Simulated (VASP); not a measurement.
# Gap, carriers and strain in H (I4/mmm)

Aim: the gap of H, the masses at its band edges and their response to strain. The start is a computed cell from the Materials Project.

Main program and level: VASP 6.6.1; PBEsol; plane waves and PAW (H), in the first sound run; inputs show where later runs differ.

## Step 1: Set-up

Symmetry: I4/mmm, No. 139, tetragonal system. Conventional cell: a = 3.383 Å, b = 3.383 Å, c = 4.117 Å, α = 90.00°, β = 90.00°, γ = 90.00°. Nearest to H lie 1 H at 0.74 Å.

Structure file:

```xyz
2
Lattice="-1.6915 1.6915 2.0585 1.6915 -1.6915 2.0585 1.6915 1.6915 -2.0585" Properties=species:S:1:pos:R:3 pbc="T T T"
H     0.0000    0.0000    3.7459
H     0.0000    0.0000    0.3711
```

## Step 2: Relaxation of the atoms

The cell is kept as given; the atoms are relaxed first, so that no residual force shifts the band edges.

INCAR reads:

```
SYSTEM = H
PREC = Accurate
ENCUT = 400
EDIFF = 1E-06
NELM = 100
ISMEAR = 0
SIGMA = 0.02
LREAL = .FALSE.
ALGO = Normal
GGA = PS
NBANDS = 7
LORBIT = 11
LWAVE = .FALSE.
LCHARG = .FALSE.
KPAR = 4
IBRION = 2
NSW = 40
ISIF = 2
EDIFFG = -0.005
```

POSCAR reads:

```
H
1.0
   -1.6915340000      1.6915340000      2.0584740000
    1.6915340000     -1.6915340000      2.0584740000
    1.6915340000      1.6915340000     -2.0584740000
H
2
Direct
    0.9098620000      0.9098620000      0.0000000000
    0.0901380000      0.0901380000      0.0000000000
```

KPOINTS reads:

```
Automatic mesh
0
Gamma
12 12 12
0 0 0
```

PAW data sets: H (PBE family, release 64).

Command:

```
$ mpirun -np 4 vasp_std
```

The program printed:

```text
[banner, memory and clock lines left out]
running    4 mpi-ranks, on    1 nodes
 distrk:  each k-point on    1 cores,    4 groups
 distr:  one band on    1 cores,    1 groups

 POSCAR found type information on POSCAR H
 POSCAR found :  1 types and       2 ions
|                                                                             |
|               ----> ADVICE to this user running VASP <----                  |
|                                                                             |
|     You enforced a specific xc type in the INCAR file but a different       |
|     [... a line on the potential file left out ...]
|     I HOPE YOU KNOW WHAT YOU ARE DOING!                                     |
|                                                                             |

 LDA part: xc-table for (Slater+PW92), standard interpolation
 POSCAR, INCAR and KPOINTS ok, starting setup
 FFT: planning ... GRIDC
 FFT: planning ... GRID_SOFT
 FFT: planning ... GRID
 WAVECAR not read
 entering main loop
       N       E                     dE             d eps       ncg     rms          rms(c)
DAV:   1    -0.671373827546E+01   -0.67137E+01   -0.35367E+02  2303   0.140E+02
DAV:   2    -0.702960946741E+01   -0.31587E+00   -0.31587E+00  3073   0.110E+01
DAV:   3    -0.702999104958E+01   -0.38158E-03   -0.38158E-03  2478   0.369E-01
DAV:   4    -0.702999156630E+01   -0.51672E-06   -0.51672E-06  3367   0.137E-02
DAV:   5    -0.702999156670E+01   -0.39952E-09   -0.39956E-09  2527   0.231E-04    0.430E+00
DAV:   6    -0.666658085262E+01    0.36341E+00   -0.20318E-01  2387   0.156E+00    0.234E+00
DAV:   7    -0.650652521760E+01    0.16006E+00   -0.37838E-01  2394   0.228E+00    0.253E-01
DAV:   8    -0.651122671180E+01   -0.47015E-02   -0.67424E-03  2534   0.316E-01    0.115E-01
DAV:   9    -0.651091293098E+01    0.31378E-03   -0.83605E-04  2884   0.122E-01    0.138E-02
DAV:  10    -0.651092595076E+01   -0.13020E-04   -0.12898E-05  2597   0.210E-02    0.297E-03
DAV:  11    -0.651092885277E+01   -0.29020E-05   -0.31634E-06  2660   0.892E-03    0.285E-04
DAV:  12    -0.651092898005E+01   -0.12728E-06   -0.44501E-08  2646   0.129E-03
   1 F= -.65109290E+01 E0= -.65109290E+01  d E =-.651093E+01
 curvature:   0.00 expect dE= 0.000E+00 dE for cont linesearch  0.000E+00
 trial: gam= 0.00000 g(F)=  0.379E-01 g(S)=  0.000E+00 ort = 0.000E+00 (trialstep = 0.100E+01)
 search vector abs. value=  0.379E-01
 bond charge predicted
       N       E                     dE             d eps       ncg     rms          rms(c)
DAV:   1    -0.649441443499E+01    0.16514E-01   -0.10422E+00  2303   0.545E+00    0.465E-01
DAV:   2    -0.649144666102E+01    0.29678E-02   -0.53181E-03  2457   0.371E-01    0.267E-01
DAV:   3    -0.649014115846E+01    0.13055E-02   -0.39946E-03  2401   0.214E-01    0.182E-02
DAV:   4    -0.649014541730E+01   -0.42588E-05   -0.51371E-05  2492   0.402E-02    0.103E-02
DAV:   5    -0.649015308666E+01   -0.76694E-05   -0.69578E-06  2751   0.138E-02    0.144E-03
DAV:   6    -0.649015286213E+01    0.22453E-06   -0.48702E-08  1813   0.129E-03
   2 F= -.64901529E+01 E0= -.64901529E+01  d E =0.207761E-01
 trial-energy change:    0.020776  1 .order    0.017208   -0.037866    0.072283
 step:   0.3027(harm=  0.3438)  dis= 0.00915  next Energy=    -6.516562 (dE=-0.563E-02)
 bond charge predicted
       N       E                     dE             d eps       ncg     rms          rms(c)
DAV:   1    -0.651843694305E+01   -0.28284E-01   -0.49365E-01  2303   0.369E+00    0.315E-01
DAV:   2    -0.651717324428E+01    0.12637E-02   -0.34534E-03  2436   0.318E-01    0.186E-01
DAV:   3    -0.651652791162E+01    0.64533E-03   -0.20948E-03  2422   0.156E-01    0.178E-02
DAV:   4    -0.651652595931E+01    0.19523E-05   -0.34181E-05  2464   0.292E-02    0.692E-03
DAV:   5    -0.651652882939E+01   -0.28701E-05   -0.36224E-06  2723   0.101E-02    0.983E-04
DAV:   6    -0.651652897929E+01   -0.14990E-06   -0.19866E-08  1512   0.845E-04
   3 F= -.65165290E+01 E0= -.65165290E+01  d E =-.560000E-02
 curvature:  -0.17 expect dE=-0.648E-07 dE for cont linesearch -0.648E-07
 trial: gam= 0.00000 g(F)=  0.379E-06 g(S)=  0.000E+00 ort =-0.120E-03 (trialstep = 0.861E+00)
 search vector abs. value=  0.379E-06
 reached required accuracy - stopping structural energy minimisation
```

The job ended after 3.6 s (4 MPI ranks of Intel Xeon 6975P-C (Granite Rapids), shared host; peak memory 0.49 GiB).

The logs omit lines about the potential files and the build; timing stands in the text.

Parts of OUTCAR (step 2):

```text
ion  position               nearest neighbor table
   1  0.910  0.910  0.000-   2 0.74
   2  0.090  0.090  0.000-   1 0.74

  LATTYP: Found a body centered tetragonal cell.
 ALAT       =     3.3830680000
 C/A-ratio  =     1.2169273571

 Subroutine GETGRP returns: Found 16 space group operations
 (whereof 16 operations were pure point group operations)

The static configuration has the point symmetry D_4h.

 Found    163 irreducible k-points:

   k-points           NKPTS =    163   k-points in BZ     NKDIM =    163   number of bands    NBANDS=      7

   dimension x,y,z NGX =    24 NGY =   24 NGZ =   24
   dimension x,y,z NGXF=    48 NGYF=   48 NGZF=   48

   ENCUT  =  400.0 eV  29.40 Ry    5.42 a.u.   5.15  5.15  5.15*2*pi/ulx,y,z

   NELECT =       2.0000    total number of electrons

 k-points in reciprocal lattice and weights: Automatic mesh
   0.00000000  0.00000000  0.00000000       0.001
   0.08333333  0.00000000 -0.00000000       0.005
   0.16666667  0.00000000  0.00000000       0.005
   0.25000000  0.00000000  0.00000000       0.005
   0.33333333 -0.00000000  0.00000000       0.005
   0.41666667  0.00000000 -0.00000000       0.005
   0.50000000  0.00000000  0.00000000       0.002
   0.08333333  0.08333333 -0.00000000       0.005
   0.16666667  0.08333333  0.00000000       0.009
[...]
-0.41666667 -0.41666667  0.41666667       0.001
   0.50000000  0.50000000  0.50000000       0.001

 average (electrostatic) potential at core
       1 -39.5651       2 -39.5651

 E-fermi :  -7.7180

 k-point     1 :       0.0000    0.0000    0.0000
  band No.  band energies     occupation
      1     -10.3565      2.00000
      2       5.5875      0.00000
      3       8.8170      0.00000
      4      15.3691      0.00000
      5      15.3691      0.00000
      6      17.3820      0.00000
    ...

 k-point     2 :       0.0833    0.0000   -0.0000
  band No.  band energies     occupation
      1     -10.2683      2.00000
      2       5.1514      0.00000
      3       9.0131      0.00000
      4      14.4606      0.00000
      5      14.7602      0.00000
      6      17.4498      0.00000
    ...

 k-point     3 :       0.1667    0.0000    0.0000
  band No.  band energies     occupation
      1     -10.0170      2.00000
      2       4.1403      0.00000
      3       9.3308      0.00000
      4      12.8130      0.00000
      5      13.8469      0.00000
      6      17.6722      0.00000
    ...

  Total       -0.0973092     -0.0973092     -0.1199598      0.0000000     -0.0000000      0.0000000
  in kB       -6.6175568     -6.6175568     -8.1579224      0.0000000     -0.0000000      0.0000000
  external PRESSURE =      -7.1310120 kB  Pullay stress =       0.0000000 kB

  energy-cutoff  :      400.00
  volume of cell :       23.56
      direct lattice vectors                 reciprocal lattice vectors
    -1.691534000  1.691534000  2.058474000     0.000000000  0.295589684  0.242898380
     1.691534000 -1.691534000  2.058474000     0.295589684  0.000000000  0.242898380
     1.691534000  1.691534000 -2.058474000     0.295589684  0.295589684  0.000000000

 POSITION                                       TOTAL-FORCE (eV/Angst)
 -----------------------------------------------------------------------------------
      0.00000      0.00000      3.73670         0.000000      0.000000      0.001981
      0.00000      0.00000      0.38024        -0.000000     -0.000000     -0.001981
 -----------------------------------------------------------------------------------
    total drift:                               -0.000000     -0.000000      0.000000

  FREE ENERGIE OF THE ION-ELECTRON SYSTEM (eV)
  ---------------------------------------------------
  free  energy   TOTEN  =        -6.5165289793 eV

  energy  without entropy=       -6.5165289793  energy(sigma->0) =       -6.51652898

 reached required accuracy - stopping structural energy minimisation

 total charge
# of ion       s       p       d       tot
------------------------------------------
    1        0.597   0.025   0.000   0.622
    2        0.597   0.025   0.000   0.622
--------------------------------------------------
tot          1.193   0.051   0.000   1.244

[... 3 further parts left out ...]
```

CONTCAR:

```
H
   1.00000000000000
    -1.6915340000000001    1.6915340000000001    2.0584739999999999
     1.6915340000000001   -1.6915340000000001    2.0584739999999999
     1.6915340000000001    1.6915340000000001   -2.0584739999999999
  H
     2
Direct
     0.9076395688081543    0.9076395688081543    0.0000000000000000
     0.0923604311918457    0.0923604311918457    0.0000000000000000
```

The gap is read on the k-mesh alone, so it is an upper bound where the band edges lie off the mesh. The PAW data sets were made with PBE, which is usual practice but a small mismatch for other functionals. The run keeps the 16 symmetry operations of its start, so it cannot find a distortion of lower symmetry.

The steps of the relaxation:

```
step  energy less that of the first step (eV)  largest force (eV/Å)
   1                                   0.0000                0.6265
   2                                   0.0208                1.1959
   3                                  -0.0056                0.0020
```

The relaxed structure:

```
H
1.0
    -1.69153    1.69153    2.05847
     1.69153   -1.69153    2.05847
     1.69153    1.69153   -2.05847
H
2
Direct
  0.90764 0.90764 0.00000
  0.09236 0.09236 0.00000
```

Numbers from this step:

```yaml
scf_cycles: 24
electrons: 2
bands: 7
irreducible_k_points: 163
symmetry_operations: 16
free_energy_toten: -6.517 eV
fermi_energy: -7.718 eV
pressure: -0.7131 GPa
metallic: no
valence_top_at_k: 0.5, 0.5, 0.5
conduction_bottom_at_k: 0.5, 0, 0
least_direct_gap_at_k: 0.5, 0, 0
gap_on_the_k_mesh: 8.537 eV
least_direct_gap_on_the_k_mesh: 9.387 eV
```

The relaxation ends 2.8 meV an atom lower, with a largest force of 0.0020 eV/Å.

## Step 3: Bands on a dense mesh

A dense even mesh and a path are solved together, since either alone can miss a band edge.

INCAR: that of step 2 with these lines changed.

```diff
@@ -10,3 +10,3 @@
 GGA = PS
-NBANDS = 7
+NBANDS = 13
 LORBIT = 11
@@ -15,5 +15,2 @@
 KPAR = 4
-IBRION = 2
-NSW = 40
 ISIF = 2
-EDIFFG = -0.005
```

POSCAR reads:

```
H
1.0
   -1.6915340000      1.6915340000      2.0584740000
    1.6915340000     -1.6915340000      2.0584740000
    1.6915340000      1.6915340000     -2.0584740000
H
2
Direct
    0.9076395688      0.9076395688      0.0000000000
    0.0923604312      0.0923604312      0.0000000000
```

KPOINTS reads:

```
Automatic mesh
0
Gamma
16 16 16
0 0 0
```

KPOINTS_OPT reads:

```
Line mode
24
Line-mode
Reciprocal
  0.00000000   0.00000000   0.00000000 GAMMA
  0.00000000   0.00000000   0.50000000 X

  0.00000000   0.00000000   0.50000000 X
 -0.33762974   0.33762974   0.50000000 Y

 -0.33762974   0.33762974   0.50000000 Y
 -0.41881487   0.41881487   0.41881487 S

 -0.41881487   0.41881487   0.41881487 S
  0.00000000   0.00000000   0.00000000 GAMMA

  0.00000000   0.00000000   0.00000000 GAMMA
  0.50000000   0.50000000  -0.50000000 Z

  0.50000000   0.50000000  -0.50000000 Z
  0.41881487   0.58118513  -0.41881487 S1

  0.41881487   0.58118513  -0.41881487 S1
  0.00000000   0.50000000   0.00000000 N

  0.00000000   0.50000000   0.00000000 N
  0.25000000   0.25000000   0.25000000 P

  0.25000000   0.25000000   0.25000000 P
  0.50000000   0.50000000  -0.33762974 Y1

  0.50000000   0.50000000  -0.33762974 Y1
  0.50000000   0.50000000  -0.50000000 Z

  0.00000000   0.00000000   0.50000000 X
  0.25000000   0.25000000   0.25000000 P
```

Command:

```
$ mpirun -np 4 vasp_std
```

The program printed:

```text
[banner, memory and clock lines left out]
running    4 mpi-ranks, on    1 nodes
 distrk:  each k-point on    1 cores,    4 groups
 distr:  one band on    1 cores,    1 groups

 POSCAR found type information on POSCAR H
 POSCAR found :  1 types and       2 ions
 [... a notice as in an earlier step ...]

 LDA part: xc-table for (Slater+PW92), standard interpolation
 POSCAR, INCAR and KPOINTS ok, starting setup
 FFT: planning ... GRIDC
 FFT: planning ... GRID_SOFT
 FFT: planning ... GRID
 WAVECAR not read
 entering main loop
       N       E                     dE             d eps       ncg     rms          rms(c)
DAV:   1    -0.575212443465E+01   -0.57521E+01   -0.36469E+02  9138   0.790E+01
DAV:   2    -0.699093503721E+01   -0.12388E+01   -0.12316E+01 11703   0.159E+01
DAV:   3    -0.700032485002E+01   -0.93898E-02   -0.93869E-02 11132   0.951E-01
DAV:   4    -0.700033187872E+01   -0.70287E-05   -0.70287E-05 10224   0.319E-02
DAV:   5    -0.700033188730E+01   -0.85786E-08   -0.85785E-08 11147   0.107E-03    0.414E+00
DAV:   6    -0.666200689571E+01    0.33832E+00   -0.16851E-01  9824   0.804E-01    0.226E+00
DAV:   7    -0.651237279782E+01    0.14963E+00   -0.30845E-01 10089   0.117E+00    0.236E-01
DAV:   8    -0.651670391247E+01   -0.43311E-02   -0.55337E-03 10149   0.154E-01    0.970E-02
DAV:   9    -0.651650774414E+01    0.19617E-03   -0.52663E-04 11267   0.595E-02    0.120E-02
DAV:  10    -0.651652070196E+01   -0.12958E-04   -0.12529E-05 10289   0.126E-02    0.323E-03
DAV:  11    -0.651652314518E+01   -0.24432E-05   -0.24306E-06 10849   0.437E-03    0.445E-04
DAV:  12    -0.651652328087E+01   -0.13569E-06   -0.45107E-08 10589   0.758E-04
   1 F= -.65165233E+01 E0= -.65165233E+01  d E =-.186141E-48
 Start KPOINTS_OPT (optional k-point list driver)
k-point batch [1-264\264]
       N       E                     dE             ncg
DAV:   1    -0.389243957051E+04   -0.22361E+05     6925
DAV:   2    -0.422407979922E+04   -0.33164E+03     8910
DAV:   3    -0.422653183535E+04   -0.24520E+01     8567
DAV:   4    -0.422653324896E+04   -0.14136E-02     7997
DAV:   5    -0.422653325038E+04   -0.14189E-05     8326
DAV:   6    -0.422653325038E+04   -0.60281E-08     6724
```

Run time: 7.6 s. Hardware: 4 MPI ranks; peak memory 0.78 GiB.

Parts of OUTCAR (step 3):

```text
The static configuration has the point symmetry D_4h.

 Found    349 irreducible k-points:

   k-points           NKPTS =    349   k-points in BZ     NKDIM =    349   number of bands    NBANDS=     13

   NELECT =       2.0000    total number of electrons

 E-fermi :  -7.6629

 k-point     1 :       0.0000    0.0000    0.0000
  band No.  band energies     occupation
      1     -10.3564      2.00000
      2       5.5877      0.00000
      3       8.8170      0.00000
      4      15.3691      0.00000
      5      15.3691      0.00000
      6      17.3820      0.00000
    ...

 k-point     2 :       0.0625    0.0000    0.0000
  band No.  band energies     occupation
      1     -10.3065      2.00000
      2       5.3331      0.00000
      3       8.9359      0.00000
      4      14.8270      0.00000
      5      14.9825      0.00000
      6      17.3819      0.00000
    ...

  Total       -0.0973681     -0.0973681     -0.1201359      0.0000000      0.0000000      0.0000000
  in kB       -6.6215591     -6.6215591     -8.1698949      0.0000000      0.0000000      0.0000000
  external PRESSURE =      -7.1376710 kB  Pullay stress =       0.0000000 kB

 POSITION                                       TOTAL-FORCE (eV/Angst)
 -----------------------------------------------------------------------------------
      0.00000      0.00000      3.73670         0.000000      0.000000      0.001927
      0.00000      0.00000      0.38024        -0.000000     -0.000000     -0.001927
 -----------------------------------------------------------------------------------
    total drift:                                0.000000      0.000000     -0.000000

  FREE ENERGIE OF THE ION-ELECTRON SYSTEM (eV)
  ---------------------------------------------------
  free  energy   TOTEN  =        -6.5165232809 eV

  energy  without entropy=       -6.5165232809  energy(sigma->0) =       -6.51652328

[... 6 parts as in an earlier step ...]

[... 7 further parts left out ...]
```

This step gave:

* SCF cycles: 12
* bands: 13
* irreducible k-points: 349
* Fermi energy: -7.663 eV
* pressure: -0.7138 GPa
* least gap on mesh and path: 8.537 eV
* least direct gap on mesh and path: 9.387 eV

Electronic bands along the path, in eV, zero at the valence-band top; v1 is the highest filled band, c1 the lowest empty one:

```csv
point,v1,c1,c2,c3
Γ,-2.49,13.45,16.68,23.23
0.48 of the way,-1.73,11.88,14.95,19.94
X,-0.63,10.33,13.66,15.94
0.52 of the way,-0.45,11.13,12.01,14.24
Y,-0.15,10.35,13.23,13.80
0.52 of the way,-0.10,10.12,13.30,14.82
S,-0.08,10.05,13.24,16.14
0.48 of the way,-1.30,11.42,13.17,19.67
Γ,-2.49,13.45,16.68,23.23
0.52 of the way,-1.24,9.92,17.77,17.77
Z,0.00,9.75,15.17,15.81
0.52 of the way,-0.02,9.83,14.32,15.90
S1,-0.08,10.05,13.24,16.14
0.48 of the way,-0.52,9.34,13.82,17.59
N,-0.85,8.54,16.67,18.41
0.48 of the way,-0.70,9.23,14.11,15.66
P,-0.50,10.93,12.53,12.53
0.48 of the way,-0.51,10.41,11.60,17.29
Y1,-0.15,10.35,13.23,13.80
0.48 of the way,-0.04,9.91,14.31,14.64
Z,0.00,9.75,15.17,15.81
jump to X,-0.63,10.33,13.66,15.94
0.48 of the way,-0.57,10.83,11.93,15.41
P,-0.50,10.93,12.53,12.53
```

The electronic bands as a text plot (rows in eV, shown from -2.5 to 12.5 only; labels by their first letter):

```
   12.2 |  +      +    +    +                       +   +     + +
   11.6 |   ++     +    ++++     +                   +++       +
   11.0 |     +   + +   ++        +                ++         +++
   10.3 |      +++   +++           +     +           ++++++  +
    9.7 |                           +++++ ++      +        ++
    9.1 |                                   +   ++
    8.5 |                                    +++
    7.8 |
    7.2 |
    6.6 |
    6.0 |
    5.3 |
    4.7 |
    4.1 |
    3.5 |
    2.8 |
    2.2 |
    1.6 |
    0.9 |
    0.3 |
   -0.3 |        ********            ********     *********** ***
   -0.9 |     ***        **         *        *****           *
   -1.6 |   **             *      **
   -2.2 |***                ******
         Γ      X    YS        Γ       Z S    N    P      YZ|X  P
```

At this level the gap is 8.54 eV.

The path shows an indirect gap of 8.54 eV (valence top at Z, conduction bottom at N). The least direct gap is 9.39 eV.

[end of part 1 of 8]

[Lines on the potential files, build, host, timing and source positions are cut from VASP's logs without a mark.]

[Logs are printed without paths, hosts, clocks, repeated set-up lines and the standing remarks that a program may print on its own settings, such as how far it seeks lower states.]

[Hosts, paths, dates, database ids (printed as entryN), source tags and the programs' standing remarks are cut or masked in the printed files.]

[In band tables of VASP the shares of atoms and orbitals are scaled to a sum of 1 inside the atoms' spheres.]

[Gaps and slopes under strain along one axis are those of the sampled path and mesh points; where strain splits equal valleys, another of them can be the edge.]
